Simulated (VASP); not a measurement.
# NF3 on the (0 0 1) face of WS2

Does NF3 stick to the (0 0 1) face of WS2, and does it stay whole? The molecule starts over a top site, tilted. The start is a cell from a database of measured crystal structures.

Program: VASP 6.6.1. Level of theory: RPBE with D3(BJ), no spin polarisation; plane waves and PAW (S, W), in the first sound run; inputs show where later runs differ. Results are calculated unless marked as measured.

## (1) Set-up

The cell holds 12 atoms: 8 S and 4 W. Its edges and angles: a = 6.316 Å, b = 6.316 Å, c = 22.827 Å, α = 90.0°, β = 90.0°, γ = 120.0°. It derives from WS2. the (0 0 1) slab of WS2, cut from the database cell. Vacuum lies along c.

## (2) Surface relaxation

The free atoms relax, while those held by selective dynamics keep their cut positions.

Contents of INCAR:

```
SYSTEM = WS2
PREC = Normal
ENCUT = 400
EDIFF = 1E-05
NELM = 120
ISMEAR = 0
SIGMA = 0.05
LREAL = Auto
ALGO = Fast
GGA = RP
IVDW = 12
NBANDS = 48
LORBIT = 11
LWAVE = .FALSE.
LCHARG = .FALSE.
NCORE = 4
IBRION = 2
NSW = 40
ISIF = 2
EDIFFG = -0.03
POTIM = 0.4
MAXMIX = 40
IDIPOL = 3
LDIPOL = .TRUE.
DIPOL = 0.5 0.5 0.417
```

Contents of POSCAR:

```
WS2
1.0
    6.3160015371      0.0000000000      0.0000000000
   -3.1580007687      5.4698177815      0.0000000000
    0.0000000000      0.0000000000     22.8267553070
S W
8 4
Selective dynamics
Direct
    0.6666666700      0.3333333300      0.3478374300  F F F
    0.6666666700      0.8333333300      0.3478374300  F F F
    0.1666666700      0.3333333300      0.3478374300  F F F
    0.1666666700      0.8333333300      0.3478374300  F F F
    0.6666666700      0.3333333300      0.4849727900  T T T
    0.6666666700      0.8333333300      0.4849727900  T T T
    0.1666666700      0.3333333300      0.4849727900  T T T
    0.1666666700      0.8333333300      0.4849727900  T T T
    0.3333333300      0.1666666700      0.4172286300  T T T
    0.3333333300      0.6666666700      0.4172286300  T T T
    0.8333333300      0.1666666700      0.4172286300  T T T
    0.8333333300      0.6666666700      0.4172286300  T T T
```

Contents of KPOINTS:

```
Automatic mesh
0
Gamma
3 3 1
0 0 0
```

Potentials, in the order of the species: S and W (PBE family, release 64).

Launch:

```console
$ mpirun -np 4 vasp_std
```

Log:

```text
[banner, memory and clock lines left out]
running    4 mpi-ranks, on    1 nodes
 distrk:  each k-point on    4 cores,    1 groups
 distr:  one band on    4 cores,    1 groups

 POSCAR found type information on POSCAR S W
 POSCAR found :  2 types and      12 ions
|                                                                             |
|               ----> ADVICE to this user running VASP <----                  |
|                                                                             |
|     You enforced a specific xc type in the INCAR file but a different       |
|     [... a line on the potential file left out ...]
|     I HOPE YOU KNOW WHAT YOU ARE DOING!                                     |
|                                                                             |

 LDA part: xc-table for (Slater+PW92), standard interpolation
 POSCAR, INCAR and KPOINTS ok, starting setup
 FFT: planning ... GRIDC
 FFT: planning ... GRID_SOFT
 FFT: planning ... GRID
 WAVECAR not read
 entering main loop
       N       E                     dE             d eps       ncg     rms          rms(c)
DAV:   1     0.549440732499E+03    0.54944E+03   -0.21253E+04   288   0.908E+02
DAV:   2    -0.486047601128E+01   -0.55430E+03   -0.53374E+03   448   0.209E+02
DAV:   3    -0.926494979449E+02   -0.87789E+02   -0.87224E+02   336   0.946E+01
DAV:   4    -0.955067351885E+02   -0.28572E+01   -0.28383E+01   400   0.204E+01
DAV:   5    -0.955810467820E+02   -0.74312E-01   -0.74143E-01   424   0.291E+00    0.561E+01
RMM:   6    -0.904699902497E+02    0.51111E+01   -0.17636E+01   300   0.128E+01    0.224E+01
RMM:   7    -0.899176112876E+02    0.55238E+00   -0.40470E+00   292   0.768E+00    0.130E+01
RMM:   8    -0.900195595520E+02   -0.10195E+00   -0.19181E+00   292   0.464E+00    0.352E+00
RMM:   9    -0.899652407869E+02    0.54319E-01   -0.31879E-01   297   0.274E+00    0.179E+00
RMM:  10    -0.899496095763E+02    0.15631E-01   -0.11811E-01   293   0.120E+00    0.208E+00
RMM:  11    -0.899494728122E+02    0.13676E-03   -0.25757E-02   321   0.582E-01    0.653E-01
RMM:  12    -0.899479978912E+02    0.14749E-02   -0.72612E-03   337   0.264E-01    0.302E-01
RMM:  13    -0.899479270286E+02    0.70863E-04   -0.15695E-03   327   0.125E-01    0.202E-01
RMM:  14    -0.899487185068E+02   -0.79148E-03   -0.60475E-04   296   0.953E-02    0.930E-02
RMM:  15    -0.899487594271E+02   -0.40920E-04   -0.21699E-04   302   0.540E-02    0.729E-02
RMM:  16    -0.899493499716E+02   -0.59054E-03   -0.15882E-04   266   0.375E-02    0.648E-02
RMM:  17    -0.899495193894E+02   -0.16942E-03   -0.47514E-05   212   0.183E-02    0.431E-02
RMM:  18    -0.899496196789E+02   -0.10029E-03   -0.10086E-05   183   0.103E-02    0.229E-02
RMM:  19    -0.899497497315E+02   -0.13005E-03   -0.82015E-06   185   0.876E-03    0.733E-03
RMM:  20    -0.899497553371E+02   -0.56055E-05   -0.27677E-06   176   0.568E-03
   1 F= -.11337410E+03 E0= -.11337410E+03  d E =-.113374E+03
 curvature:   0.00 expect dE= 0.000E+00 dE for cont linesearch  0.000E+00
 trial: gam= 0.00000 g(F)=  0.687E-01 g(S)=  0.000E+00 ort = 0.000E+00 (trialstep = 0.100E+01)
 search vector abs. value=  0.687E-01
 bond charge predicted
       N       E                     dE             d eps       ncg     rms          rms(c)
DAV:   1    -0.899586834971E+02   -0.89338E-02   -0.66964E+00   320   0.879E+00    0.124E+00
RMM:   2    -0.899681385302E+02   -0.94550E-02   -0.94311E-02   290   0.125E+00    0.938E-01
RMM:   3    -0.899633313603E+02    0.48072E-02   -0.24429E-02   293   0.681E-01    0.248E-01
RMM:   4    -0.899631665388E+02    0.16482E-03   -0.63108E-03   299   0.298E-01    0.160E-01
RMM:   5    -0.899634355763E+02   -0.26904E-03   -0.14556E-03   329   0.129E-01    0.919E-02
RMM:   6    -0.899633537172E+02    0.81859E-04   -0.26109E-04   310   0.564E-02    0.609E-02
RMM:   7    -0.899634368581E+02   -0.83141E-04   -0.65953E-05   258   0.291E-02    0.285E-02
RMM:   8    -0.899634483279E+02   -0.11470E-04   -0.22472E-05   190   0.167E-02    0.139E-02
RMM:   9    -0.899634498888E+02   -0.15609E-05   -0.52016E-06   180   0.921E-03
   2 F= -.11340336E+03 E0= -.11340336E+03  d E =-.292626E-01
[...]
3 F= -.11340397E+03 E0= -.11340397E+03  d E =-.298691E-01
[...]
4 F= -.11342596E+03 E0= -.11342596E+03  d E =-.219851E-01
 trial-energy change:   -0.021985  1 .order   -0.022727   -0.029887   -0.015567
 step:   2.0377(harm=  2.0377)  dis= 0.00000  next Energy=  -113.435157 (dE=-0.312E-01)
 bond charge predicted
       N       E                     dE             d eps       ncg     rms          rms(c)
DAV:   1    -0.898515495817E+02    0.71643E-01   -0.24598E+00   288   0.538E+00    0.843E-01
RMM:   2    -0.898581466852E+02   -0.65971E-02   -0.83923E-02   288   0.146E+00    0.323E-01
RMM:   3    -0.898601728486E+02   -0.20262E-02   -0.20562E-02   315   0.600E-01    0.184E-01
RMM:   4    -0.898607018321E+02   -0.52898E-03   -0.47084E-03   352   0.259E-01    0.130E-01
RMM:   5    -0.898606460292E+02    0.55803E-04   -0.27664E-04   309   0.664E-02    0.982E-02
RMM:   6    -0.898606023234E+02    0.43706E-04   -0.10654E-04   266   0.342E-02    0.679E-02
RMM:   7    -0.898606027292E+02   -0.40580E-06   -0.81455E-05   257   0.286E-02
   5 F= -.11343352E+03 E0= -.11343352E+03  d E =-.295536E-01
 curvature:  -1.46 expect dE=-0.958E-05 dE for cont linesearch -0.899E-05
 trial: gam= 0.00000 g(F)=  0.658E-05 g(S)=  0.000E+00 ort =-0.520E-03 (trialstep = 0.119E+01)
 search vector abs. value=  0.658E-05
 reached required accuracy - stopping structural energy minimisation
```

The job ended after 54 s (4 MPI ranks of Intel Xeon Platinum 8488C (Sapphire Rapids), shared host; peak memory 0.79 GiB; 3.2 min of CPU time).

The logs omit lines about the potential files and the build; timing stands in the text.

Parts of OUTCAR (step 2):

```text
ion  position               nearest neighbor table
   1  0.667  0.333  0.348-  11 2.42   9 2.42  12 2.42
   2  0.667  0.833  0.348-  12 2.42  10 2.42  11 2.42
   3  0.167  0.333  0.348-   9 2.42  11 2.42  10 2.42
   4  0.167  0.833  0.348-  10 2.42  12 2.42   9 2.42
   5  0.667  0.333  0.485-  11 2.39   9 2.39  12 2.39
   6  0.667  0.833  0.485-  12 2.39  10 2.39  11 2.39
   7  0.167  0.333  0.485-   9 2.39  11 2.39  10 2.39
   8  0.167  0.833  0.485-  10 2.39  12 2.39   9 2.39
   9  0.333  0.167  0.417-   7 2.39   5 2.39   8 2.39   3 2.42   1 2.42   4 2.42  12 3.16  12 3.16
                            11 3.16  11 3.16  10 3.16  10 3.16
  10  0.333  0.667  0.417-   8 2.39   6 2.39   7 2.39   4 2.42   2 2.42   3 2.42  11 3.16  11 3.16
                            12 3.16  12 3.16   9 3.16   9 3.16
  11  0.833  0.167  0.417-   5 2.39   7 2.39   6 2.39   1 2.42   3 2.42   2 2.42  10 3.16  10 3.16
                             9 3.16   9 3.16  12 3.16  12 3.16
  12  0.833  0.667  0.417-   6 2.39   8 2.39   5 2.39   2 2.42   4 2.42   1 2.42   9 3.16   9 3.16
                            10 3.16  10 3.16  11 3.16  11 3.16

  LATTYP: Found a hexagonal cell.
 ALAT       =     6.3160015371
 C/A-ratio  =     3.6141149069

 Subroutine GETGRP returns: Found  6 space group operations
 (whereof  6 operations were pure point group operations)

The static configuration has the point symmetry C_3v.

 Found      3 irreducible k-points:

   k-points           NKPTS =      3   k-points in BZ     NKDIM =      3   number of bands    NBANDS=     48

   dimension x,y,z NGX =    32 NGY =   32 NGZ =  112
   dimension x,y,z NGXF=    64 NGYF=   64 NGZF=  224

   ENCUT  =  400.0 eV  29.40 Ry    5.42 a.u.  10.30 10.30 37.22*2*pi/ulx,y,z

   NELECT =      72.0000    total number of electrons

 k-points in reciprocal lattice and weights: Automatic mesh
   0.00000000  0.00000000  0.00000000       0.111
   0.33333333 -0.00000000  0.00000000       0.667
   0.33333333  0.33333333  0.00000000       0.222

 Edisp (eV)  -23.50276

 dipolmoment           0.000000      0.000000      0.001200 electrons x Angstroem

 average (electrostatic) potential at core
       1 -94.1123       2 -94.1123       3 -94.1123       4 -94.1123       5 -94.1104
       6 -94.1104       7 -94.1104       8 -94.1104       9 -48.2985      10 -48.2985
      11 -48.2985      12 -48.2985

 E-fermi :  -2.2755

 k-point     1 :       0.0000    0.0000    0.0000
  band No.  band energies     occupation
    ...
     32      -3.8303      2.00000
     33      -3.4773      2.00000
     34      -3.4773      2.00000
     35      -3.4773      2.00000
     36      -2.5457      2.00000
     37       0.3724      0.00000
     38       0.3724      0.00000
     39       0.3725      0.00000
     40       0.4338      0.00000
     41       0.4338      0.00000
    ...

 k-point     2 :       0.3333   -0.0000    0.0000
  band No.  band energies     occupation
    ...
     32      -3.9235      2.00000
     33      -3.7633      2.00000
     34      -3.1695      2.00000
     35      -3.1695      2.00000
     36      -2.8860      2.00000
     37      -0.0516      0.00000
     38       0.0986      0.00000
     39       0.0986      0.00000
     40       0.1037      0.00000
     41       0.1629      0.00000
    ...

 k-point     3 :       0.3333    0.3333    0.0000
  band No.  band energies     occupation
    ...
     32      -3.8786      2.00000
     33      -3.4233      2.00000
     34      -3.4233      2.00000
     35      -3.4233      2.00000
     36      -2.5391      2.00000
     37      -0.6999      0.00000
     38      -0.4115      0.00000
     39      -0.4115      0.00000
     40      -0.4115      0.00000
     41       0.3558      0.00000
    ...

 Edisp (eV)  -23.57292

  Total     -18.34511   -18.34511    -0.02146     0.00000     0.00000    -0.00000
  in kB     -37.27105   -37.27105    -0.04359     0.00000     0.00000    -0.00000
  external pressure =      -24.86 kB  Pullay stress =        0.00 kB

  energy-cutoff  :      400.00
  volume of cell :      788.60
      direct lattice vectors                 reciprocal lattice vectors
     6.316001537  0.000000000  0.000000000     0.158328017  0.091410723  0.000000000
    -3.158000769  5.469817781  0.000000000     0.000000000  0.182821447  0.000000000
     0.000000000  0.000000000 22.826755307     0.000000000  0.000000000  0.043808241

 POSITION                                       TOTAL-FORCE (eV/Angst)
 -----------------------------------------------------------------------------------
      3.15800      1.82327      7.94000        -0.000000      0.000000     -0.009178
      1.57900      4.55818      7.94000        -0.000000     -0.000000     -0.009178
      0.00000      1.82327      7.94000        -0.000000     -0.000000     -0.009178
     -1.57900      4.55818      7.94000         0.000000     -0.000000     -0.009178
      3.15800      1.82327     11.02852         0.000000      0.000000      0.005093
      1.57900      4.55818     11.02852        -0.000000     -0.000000      0.005093
      0.00000      1.82327     11.02852         0.000000      0.000000      0.005093
     -1.57900      4.55818     11.02852        -0.000000     -0.000000      0.005093
      1.57900      0.91164      9.48436         0.000000      0.000000      0.004085
     -0.00000      3.64655      9.48436         0.000000      0.000000      0.004085
      4.73700      0.91164      9.48436         0.000000     -0.000000      0.004085
      3.15800      3.64655      9.48436         0.000000     -0.000000      0.004085
 -----------------------------------------------------------------------------------
    total drift:                               -0.000128      0.000074      0.080792

  FREE ENERGIE OF THE ION-ELECTRON SYSTEM (eV)
  ---------------------------------------------------
  free  energy   TOTEN  =      -113.4335238640 eV

  energy  without entropy=     -113.4335238640  energy(sigma->0) =     -113.43352386

 reached required accuracy - stopping structural energy minimisation

 vacuum level on the upper side and lower side of the slab         2.895         2.869

 total charge
# of ion       s       p       d       tot
------------------------------------------
    1        1.362   2.386   0.000   3.748
    2        1.362   2.386   0.000   3.748
    3        1.362   2.386   0.000   3.748
    4        1.362   2.386   0.000   3.748
    5        1.362   2.386   0.000   3.747
    6        1.362   2.386   0.000   3.747
    7        1.362   2.386   0.000   3.747
    8        1.362   2.386   0.000   3.747
    9        0.582   0.744   4.283   5.610
   10        0.582   0.744   4.283   5.610
   11        0.582   0.744   4.283   5.610
   12        0.582   0.744   4.283   5.610
--------------------------------------------------
tot         13.224  22.061  17.133  52.418
```

This run has no spin polarisation, although W can carry a moment. The gap is read on the k-mesh alone, so it is an upper bound where the band edges lie off the mesh. LASPH is off, so gradient terms of the non-spherical density inside the spheres are left out; for open d or f shells this can shift gaps and moments. The PAW data sets were made with PBE, which is usual practice but a small mismatch for other functionals. The data set W keeps the semicore shell frozen, which is cheaper and a little less accurate. The run keeps the 6 symmetry operations of its start, so it cannot find a distortion of lower symmetry.

The steps of the relaxation:

```csv
step,energy less that of the first step (eV),largest force (eV/Å)
1,0.0000,0.6582
2,-0.0293,0.4806
3,-0.0299,0.4384
4,-0.0519,0.2304
5,-0.0594,0.0051
```

The atoms that moved most (Å):

```csv
atom,dx,dy,dz,length
S8,0.000,0.000,-0.042,0.042
S7,0.000,0.000,-0.042,0.042
S6,0.000,0.000,-0.042,0.042
S5,0.000,0.000,-0.042,0.042
W12,0.000,0.000,-0.040,0.040
W11,0.000,0.000,-0.040,0.040
W10,0.000,0.000,-0.040,0.040
W9,0.000,0.000,-0.040,0.040
```

The relaxed structure:

```xyz
12
Lattice="6.3160 0.0000 0.0000 -3.1580 5.4698 0.0000 0.0000 0.0000 22.8268" Properties=species:S:1:pos:R:3
S     3.1580    1.8233    7.9400
S     1.5790    4.5582    7.9400
S     0.0000    1.8233    7.9400
S    -1.5790    4.5582    7.9400
S     3.1580    1.8233   11.0285
S     1.5790    4.5582   11.0285
S     0.0000    1.8233   11.0285
S    -1.5790    4.5582   11.0285
W     1.5790    0.9116    9.4844
W     0.0000    3.6465    9.4844
W     4.7370    0.9116    9.4844
W     3.1580    3.6465    9.4844
```

A gap read on the k-mesh alone can miss the band edges.

This step gave:

```yaml
electronic_cycles: 51
electrons: 72
free_energy_toten: -113.4335 eV
fermi_energy: -2.276 eV
metallic: no
dipole_moment: 0, 0, 0.0012 e·Å
gap_on_the_k_mesh: 1.839 eV
least_direct_gap_on_the_k_mesh: 1.839 eV
```

The run ended after 5 ionic steps, 0.059 eV below its first step, once the forces on the free atoms met EDIFFG = -0.03.

(Continued in part 2 of 5.)

[Lines on the potential files, build, host, timing and source positions are cut from VASP's logs without a mark.]

[Logs are printed without paths, hosts, clocks, repeated set-up lines and the standing remarks that a program may print on its own settings, such as how far it seeks lower states.]

[Hosts, paths, dates, database ids (printed as entryN), source tags and the programs' standing remarks are cut or masked in the printed files.]

[Runs that stopped without an error message from VASP are left out.]

[In band tables of VASP the shares of atoms and orbitals are scaled to a sum of 1 inside the atoms' spheres.]
